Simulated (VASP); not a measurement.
# NaLiICl (P4/mmm) in VASP: notebook

NaLiICl is run at these levels: PBEsol; tasks: single point.

All numbers are computed with VASP 6.6.1; they aren't measurements. Logs are shortened: lines on timing, memory, paths and dates and some standing lists are left out, and cuts for length are marked.

**1. The cell of the first run**

It takes space group P4/mmm (No. 123, tetragonal). Conventional cell: a = 3.928 Å, b = 3.928 Å, c = 5.967 Å, α = 90.00°, β = 90.00°, γ = 90.00°. Na (site symmetry 4/mmm) has 4 Cl at 2.78 Å and 2 I at 2.98 Å within 3.7 Å. Within 3.7 Å of Li (site symmetry 4/mmm) lie 4 I at 2.78 Å and 2 Cl at 2.98 Å. Within 3.7 Å of I (site symmetry 4/mmm) lie 4 Li at 2.78 Å and 2 Na at 2.98 Å. Cl (site symmetry 4/mmm) has 4 Na at 2.78 Å and 2 Li at 2.98 Å within 3.7 Å.

**2. Single point, PBEsol (strain -0.040 along x and y, -0.040 along z)**

Contents of INCAR:

```
PREC = Accurate
ENCUT = 520
EDIFF = 1E-7
ISMEAR = 0
SIGMA = 0.05
LREAL = False
LASPH = True
NELM = 80
ALGO = Normal
ISIF = 2
LWAVE = False
LCHARG = False
GGA = PS
NBANDS = 20
```

Contents of KPOINTS:

```
Automatic mesh
0
Gamma
  6 6 4
```

Contents of POSCAR:

```
NaLiICl
1.0
    3.9279705600      0.0000000000      0.0000000000
    0.0000000000      3.9279705600      0.0000000000
    0.0000000000      0.0000000000      5.9667302400
Na Li I Cl
1 1 1 1
Direct
    0.5000000000      0.5000000000      0.5000000000
    0.0000000000      0.0000000000      0.0000000000
    0.5000000000      0.5000000000      0.0000000000
    0.0000000000      0.0000000000      0.5000000000
```

Potentials or basis: VASP PAW PBE potentials, release 64 (Na_pv, Li_sv, I, Cl).

Started as:

```sh
cat potpaw_PBE.64/Na_pv/POTCAR potpaw_PBE.64/Li_sv/POTCAR potpaw_PBE.64/I/POTCAR potpaw_PBE.64/Cl/POTCAR > POTCAR
mpirun -np 1 vasp_std > vasp.out
```

OUTCAR:

```text
PREC = Accurate
   ENCUT = 520
   EDIFF = 1E-7
   ISMEAR = 0
   LREAL = False
   LASPH = True
   NELM = 80
   ISIF = 2
   GGA = PS

 ion  position               nearest neighbor table
   1  0.500  0.500  0.500-   3 2.98   3 2.98
   2  0.000  0.000  0.000-   3 2.78   3 2.78   3 2.78   3 2.78
   3  0.500  0.500  0.000-   2 2.78   2 2.78   2 2.78   2 2.78   1 2.98   1 2.98
   4  0.000  0.000  0.500-

  LATTYP: Found a simple tetragonal cell.
 ALAT       =     3.9279705600
 C/A-ratio  =     1.5190363952

  Lattice vectors:

 A1 = (   3.9279705600,   0.0000000000,   0.0000000000)
 A2 = (   0.0000000000,   3.9279705600,   0.0000000000)
 A3 = (   0.0000000000,   0.0000000000,   5.9667302400)

Analysis of symmetry for initial positions (statically):
=====================================================================
 Subroutine PRICEL returns:
 Original cell was already a primitive cell.

 Routine SETGRP: Setting up the symmetry group for a
 simple tetragonal supercell.

 Subroutine GETGRP returns: Found 16 space group operations
 (whereof 16 operations were pure point group operations)
 out of a pool of 16 trial point group operations.

The static configuration has the point symmetry D_4h.

Analysis of symmetry for dynamics (positions and initial velocities):
=====================================================================
 Subroutine PRICEL returns:
 Original cell was already a primitive cell.

 Routine SETGRP: Setting up the symmetry group for a
 simple tetragonal supercell.

 Subroutine GETGRP returns: Found 16 space group operations
 (whereof 16 operations were pure point group operations)
 out of a pool of 16 trial point group operations.

The dynamic configuration has the point symmetry D_4h.

 Subroutine INISYM returns: Found 16 space group operations
 (whereof 16 operations are pure point group operations),
 and found     1 'primitive' translations

----------------------------------------------------------------------------------------

                                     Primitive cell

  volume of cell :      92.0604

  direct lattice vectors                    reciprocal lattice vectors
     3.927970560  0.000000000  0.000000000     0.254584393  0.000000000  0.000000000
     0.000000000  3.927970560  0.000000000     0.000000000  0.254584393  0.000000000
[... 87 lines left out ...]
   ENCUT  =  520.0 eV  38.22 Ry    6.18 a.u.   7.30  7.30 11.09*2*pi/ulx,y,z
   NELM   =     80;   NELMIN=  2; NELMDL= -5     # of ELM steps
   EDIFF  = 0.1E-06   stopping-criterion for ELM
   LREAL  =      F    real-space projection
   EDIFFG = 0.1E-05   stopping-criterion for IOM
   NSW    =      0    number of steps for IOM
   IBRION =     -1    ionic relax: 0-MD 1-quasi-New 2-CG
   NFREE  =      0    steps in history (QN), initial steepest desc. (CG)
   ISIF   =      2    stress and relaxation
   ISYM   =      2    0-nonsym 1-usesym 2-fastsym
   POTIM  = 0.5000    time-step for ionic-motion
   TEBEG  =    0.0;   TEEND  =   0.0 temperature during run
   PSTRESS=    0.0 pullay stress
   NELECT =      24.0000    total number of electrons
   NUPDOWN=      -1.0000    fix difference up-down
   EMIN   =  10.00;   EMAX   =-10.00  energy-range for DOS
   EFERMI =   0.00;   METHOD = LEGACY
   ISMEAR =     0;   SIGMA  =   0.05  broadening in eV -4-tet -1-fermi 0-gaus
   EFERMI_NEDOS =   21; number of points for ismear=-14 and -15
   IALGO  =     38    algorithm
   IMIX   =      4    mixing-type and parameters
     AMIX     =   0.40;   BMIX     =  1.00
     AMIX_MAG =   1.60;   BMIX_MAG =  1.00
  volume/ion in A,a.u.               =      23.02       155.31
  Fermi-wavevector in a.u.,A,eV,Ry     =   1.045814  1.976301 14.881047  1.093726
  Thomas-Fermi vector in A             =   2.180625
   LORBIT       =      0    0 simple, 1 ext, 2 COOP (PROOUT), +10 PAW based schemes
   GGA     = PS    functional components
   LHFCALC =     F    Hartree Fock is set to
   AEXX    =    0.0000 exact exchange contribution
   IVDW    =     0    specifies the selected vdW correction
   LEPSILON=     F    determine dielectric tensor
   LRPA    =     F    only Hartree local field effects (RPA)
 non-spin polarized calculation
 Gauss-broadening in eV      SIGMA  =   0.05
  energy-cutoff  :      520.00
  volume of cell :       92.06
 maximum number of plane-waves:      2503
 NGX is ok and might be reduce to    30
   NGX = 15   NGY = 15   NGZ = 23

 number of electron      23.9999992 magnetization

 Free energy of the ion-electron system (eV)
  ---------------------------------------------------
  ext. energy  EPLUGINS =         0.00000000
  ---------------------------------------------------
  free energy    TOTEN  =       -12.91666885 eV

  energy without entropy =      -12.91666885  energy(sigma->0) =      -12.91666885

 E-fermi :   2.0305     XC(G=0):  -8.6186

 val. band max:        1.7264566632   @ k =   0.5000   0.0000   0.5000
 cond. band min:       6.0888307018   @ k =   0.0000   0.0000   0.0000
 fundamental gap:      4.3623740386
 Fermi energy:         2.0304799198

 k-point     1 :       0.0000    0.0000    0.0000
  band No.  band energies     occupation
      1     -42.6764      2.00000
      2     -20.0130      2.00000
      3     -19.9576      2.00000
      4     -19.9576      2.00000
      5     -11.7237      2.00000
      6      -9.9456      2.00000
[... 541 lines left out ...]
     19      11.9871      0.00000
     20      12.3824      0.00000

 [... further k-points ...]

------------------------ aborting loop because EDIFF is reached ----------------------------------------

  FORCE on cell =-STRESS in cart. coord.  units (eV):
  Direction    XX          YY          ZZ          XY          YZ          ZX
  --------------------------------------------------------------------------------------
  -------------------------------------------------------------------------------------
  Total        1.2838351      1.2838351      0.7789216      0.0000000      0.0000000      0.0000000
  in kB       22.3432821     22.3432821     13.5559977      0.0000000      0.0000000      0.0000000
  external PRESSURE =      19.4141873 kB  Pullay stress =       0.0000000 kB

 VOLUME and BASIS-vectors are now :
 -----------------------------------------------------------------------------
  energy-cutoff  :      520.00
  volume of cell :       92.06
      direct lattice vectors                 reciprocal lattice vectors
     3.927970560  0.000000000  0.000000000     0.254584393  0.000000000  0.000000000
     0.000000000  3.927970560  0.000000000     0.000000000  0.254584393  0.000000000
     0.000000000  0.000000000  5.966730240     0.000000000  0.000000000  0.167595980

 POSITION                                       TOTAL-FORCE (eV/Angst)
 -----------------------------------------------------------------------------------
      1.96399      1.96399      2.98337         0.000000      0.000000      0.000000
      0.00000      0.00000      0.00000         0.000000      0.000000      0.000000
      1.96399      1.96399      0.00000         0.000000      0.000000      0.000000
      0.00000      0.00000      2.98337         0.000000      0.000000      0.000000
 -----------------------------------------------------------------------------------
    total drift:                                0.000000      0.000000      0.000000

  FREE ENERGIE OF THE ION-ELECTRON SYSTEM (eV)
  ---------------------------------------------------
  free  energy   TOTEN  =       -12.9166688455 eV

  energy  without entropy=      -12.9166688455  energy(sigma->0) =      -12.91666885
```

OSZICAR:

```text
N       E                     dE             d eps       ncg     rms          rms(c)
DAV:   1     0.172799764102E+03    0.17280E+03   -0.10332E+04  1200   0.115E+03
DAV:   2     0.207632579068E+01   -0.17072E+03   -0.16203E+03  1396   0.267E+02
DAV:   3    -0.124138945416E+02   -0.14490E+02   -0.14405E+02  1496   0.817E+01
DAV:   4    -0.131080138609E+02   -0.69412E+00   -0.69211E+00  2100   0.160E+01
DAV:   5    -0.131150496852E+02   -0.70358E-02   -0.70334E-02  1496   0.153E+00    0.302E+00
DAV:   6    -0.129267241716E+02    0.18833E+00   -0.29110E-01  1592   0.334E+00    0.207E+00
DAV:   7    -0.129140001993E+02    0.12724E-01   -0.15422E-01  1600   0.206E+00    0.117E+00
DAV:   8    -0.129170696066E+02   -0.30694E-02   -0.23400E-02  1612   0.870E-01    0.216E-01
DAV:   9    -0.129164991062E+02    0.57050E-03   -0.32919E-03  1556   0.356E-01    0.807E-02
DAV:  10    -0.129166634850E+02   -0.16438E-03   -0.46929E-04  1384   0.129E-01    0.235E-02
DAV:  11    -0.129166680473E+02   -0.45623E-05   -0.42445E-05  1708   0.372E-02    0.101E-02
DAV:  12    -0.129166686058E+02   -0.55841E-06   -0.22119E-06  1476   0.107E-02    0.438E-03
DAV:  13    -0.129166688475E+02   -0.24171E-06   -0.28108E-07  1504   0.317E-03    0.135E-03
DAV:  14    -0.129166688455E+02    0.19797E-08   -0.57252E-08   816   0.157E-03
   1 F= -.12916669E+02 E0= -.12916669E+02  d E =-.849156E-19
```

Run time: 54 s. Hardware: 1 thread of Intel Xeon 6975P-C, shared host; peak memory 0.23 GiB.

Results:

```yaml
Free_energy: -12.9167 eV
Band_gap_on_the_k_mesh: 4.36 eV (least direct gap 4.52 eV)
```

Levels at points of the mesh, in eV from the valence-band top:
```
           k point  band 10  band 11  band 12  band 13  band 14  band 15
(0.00, 0.00, 0.00)    -0.42    -0.37    -0.37     4.36     5.53     5.94
(0.50, 0.00, 0.00)    -1.43    -1.21     0.00     5.88     6.41     7.03
(0.50, 0.50, 0.00)    -1.75    -1.63    -0.93     4.64     5.85     5.85
(0.00, 0.00, 0.50)    -1.26    -0.60    -0.60     6.06     6.38     6.62
(0.50, 0.00, 0.50)    -1.07    -0.74     0.00     4.52     5.48     6.76
(0.50, 0.50, 0.50)    -2.25    -1.65    -1.17     5.61     7.13     7.30
```

Caveat: the cell differs from its parent crystal (strain -0.040 along x and y, -0.040 along z); the cutoff is under 1.25 times the usual one of these potentials, so pressure, stress and relaxed cells hold a basis-set (Pulay) error; the PAW data sets were made with another functional, which shifts forces and pressure a little; spin-orbit coupling is left out, which moves the levels of the heavy elements.

**3. Single point, PBEsol (strain -0.080 along x and y, +0.080 along z)**

Contents of INCAR:

```
PREC = Accurate
ENCUT = 520
EDIFF = 1E-6
ISMEAR = 0
SIGMA = 0.05
LREAL = False
LASPH = True
NELM = 60
ALGO = Normal
ISIF = 2
LWAVE = False
LCHARG = True
GGA = PS
LELF = True
LVHAR = True
NBANDS = 20
```

KPOINTS is that of step 2.

Contents of POSCAR:

```
NaLiICl
1.0
    3.7643051200      0.0000000000      0.0000000000
    0.0000000000      3.7643051200      0.0000000000
    0.0000000000      0.0000000000      6.7125715200
Na Li I Cl
1 1 1 1
Direct
    0.5000000000      0.5000000000      0.5000000000
    0.0000000000      0.0000000000      0.0000000000
    0.5000000000      0.5000000000      0.0000000000
    0.0000000000      0.0000000000      0.5000000000
```

Potentials or basis: VASP PAW PBE potentials, release 64 (Na_pv, Li_sv, I, Cl).

Started as:

```sh
cat potpaw_PBE.64/Na_pv/POTCAR potpaw_PBE.64/Li_sv/POTCAR potpaw_PBE.64/I/POTCAR potpaw_PBE.64/Cl/POTCAR > POTCAR
mpirun -np 1 vasp_std > vasp.out
```

OUTCAR:

```text
PREC = Accurate
   ENCUT = 520
   EDIFF = 1E-6
   ISMEAR = 0
   LREAL = False
   LASPH = True
   NELM = 60
   ISIF = 2
   GGA = PS

 ion  position               nearest neighbor table
   1  0.500  0.500  0.500-   4 2.66   4 2.66   4 2.66   4 2.66
   2  0.000  0.000  0.000-   3 2.66   3 2.66   3 2.66   3 2.66
   3  0.500  0.500  0.000-   2 2.66   2 2.66   2 2.66   2 2.66
   4  0.000  0.000  0.500-   1 2.66   1 2.66   1 2.66   1 2.66

  LATTYP: Found a simple tetragonal cell.
[... 751 lines left out ...]
  FORCE on cell =-STRESS in cart. coord.  units (eV):
  Direction    XX          YY          ZZ          XY          YZ          ZX
  --------------------------------------------------------------------------------------
  -------------------------------------------------------------------------------------
  Total        3.2446423      3.2446423     -0.7765826      0.0000000      0.0000000     -0.0000000
  in kB       54.6536082     54.6536082    -13.0809618      0.0000000      0.0000000     -0.0000000
  external PRESSURE =      32.0754182 kB  Pullay stress =       0.0000000 kB

 VOLUME and BASIS-vectors are now :
 -----------------------------------------------------------------------------
  energy-cutoff  :      520.00
  volume of cell :       95.12
      direct lattice vectors                 reciprocal lattice vectors
     3.764305120  0.000000000  0.000000000     0.265653279  0.000000000  0.000000000
     0.000000000  3.764305120  0.000000000     0.000000000  0.265653279  0.000000000
     0.000000000  0.000000000  6.712571520     0.000000000  0.000000000  0.148974204

 POSITION                                       TOTAL-FORCE (eV/Angst)
 -----------------------------------------------------------------------------------
      1.88215      1.88215      3.35629         0.000000      0.000000      0.000000
      0.00000      0.00000      0.00000         0.000000      0.000000      0.000000
      1.88215      1.88215      0.00000         0.000000      0.000000      0.000000
      0.00000      0.00000      3.35629         0.000000      0.000000      0.000000
 -----------------------------------------------------------------------------------
    total drift:                                0.000000      0.000000      0.000000

  FREE ENERGIE OF THE ION-ELECTRON SYSTEM (eV)
  ---------------------------------------------------
  free  energy   TOTEN  =       -12.7096010634 eV

  energy  without entropy=      -12.7096010634  energy(sigma->0) =      -12.70960106
```

OSZICAR:

```text
N       E                     dE             d eps       ncg     rms          rms(c)
DAV:   1     0.174204682860E+03    0.17420E+03   -0.10461E+04  1200   0.115E+03
DAV:   2     0.315057865762E+01   -0.17105E+03   -0.16202E+03  1432   0.262E+02
DAV:   3    -0.122305507139E+02   -0.15381E+02   -0.15292E+02  1504   0.820E+01
DAV:   4    -0.129607243952E+02   -0.73017E+00   -0.72767E+00  2108   0.164E+01
DAV:   5    -0.129685222216E+02   -0.77978E-02   -0.77961E-02  1488   0.163E+00    0.322E+00
DAV:   6    -0.127281688234E+02    0.24035E+00   -0.37749E-01  1620   0.354E+00    0.220E+00
DAV:   7    -0.127051129670E+02    0.23056E-01   -0.16720E-01  1604   0.211E+00    0.122E+00
DAV:   8    -0.127096891470E+02   -0.45762E-02   -0.23968E-02  1640   0.894E-01    0.234E-01
DAV:   9    -0.127093192599E+02    0.36989E-03   -0.24886E-03  1672   0.299E-01    0.846E-02
DAV:  10    -0.127095969068E+02   -0.27765E-03   -0.49260E-04  1420   0.133E-01    0.205E-02
DAV:  11    -0.127096001232E+02   -0.32164E-05   -0.29407E-05  1716   0.322E-02    0.986E-03
DAV:  12    -0.127096010634E+02   -0.94020E-06   -0.16545E-06  1388   0.798E-03
   1 F= -.12709601E+02 E0= -.12709601E+02  d E =-.153135E-10
```

stdout:

```text
POSCAR found type information on POSCAR NaLiI Cl
 POSCAR found :  4 types and       4 ions
 scaLAPACK will be used
 -----------------------------------------------------------------------------
|                                                                             |
|                                                                             |
|     You enforced a specific xc type in the INCAR file but a different       |
|     I HOPE YOU KNOW WHAT YOU ARE DOING!                                     |
|                                                                             |
 -----------------------------------------------------------------------------

 LDA part: xc-table for (Slater+PW92), standard interpolation
 POSCAR, INCAR and KPOINTS ok, starting setup
 FFT: planning ... GRIDC
 FFT: planning ... GRID_SOFT
 FFT: planning ... GRID
 WAVECAR not read
 entering main loop
```

It took 48 s on 1 thread of Intel Xeon 6975P-C, shared host; peak memory 0.22 GiB.

Results:

| Quantity | Value |
| --- | --- |
| Free energy | -12.7096 eV |
| Band gap on the k mesh | 3.86 eV (least direct gap 3.93 eV) |

Levels at points of the mesh, in eV from the valence-band top:
```csv
k point,band 8,band 9,band 10,band 11,band 12,band 13,band 14,band 15,band 16,band 17
"(0.00, 0.00, 0.00)",-1.46,-1.46,-0.93,-0.68,-0.68,3.86,5.76,5.94,8.28,8.47
"(0.50, 0.00, 0.00)",-3.00,-1.99,-1.65,-1.37,0.00,5.17,5.86,6.83,7.04,7.07
"(0.50, 0.50, 0.00)",-3.52,-2.43,-2.43,-1.64,-1.01,4.38,5.62,5.62,5.96,7.85
"(0.00, 0.00, 0.50)",-2.15,-1.41,-1.41,-0.76,-0.76,5.82,5.89,6.13,7.00,7.47
"(0.50, 0.00, 0.50)",-3.27,-1.58,-1.36,-1.25,0.00,3.93,5.46,6.42,6.74,8.28
"(0.50, 0.50, 0.50)",-3.42,-2.60,-2.60,-1.65,-1.10,4.92,6.58,6.75,6.75,7.32
```

Caveat: the cell differs from its parent crystal (strain -0.080 along x and y, +0.080 along z); the cutoff is under 1.25 times the usual one of these potentials, so pressure, stress and relaxed cells hold a basis-set (Pulay) error; the PAW data sets were made with another functional, which shifts forces and pressure a little; spin-orbit coupling is left out, which moves the levels of the heavy elements. A k mesh can miss the band edges.

(Continued in part 2 of 2.)
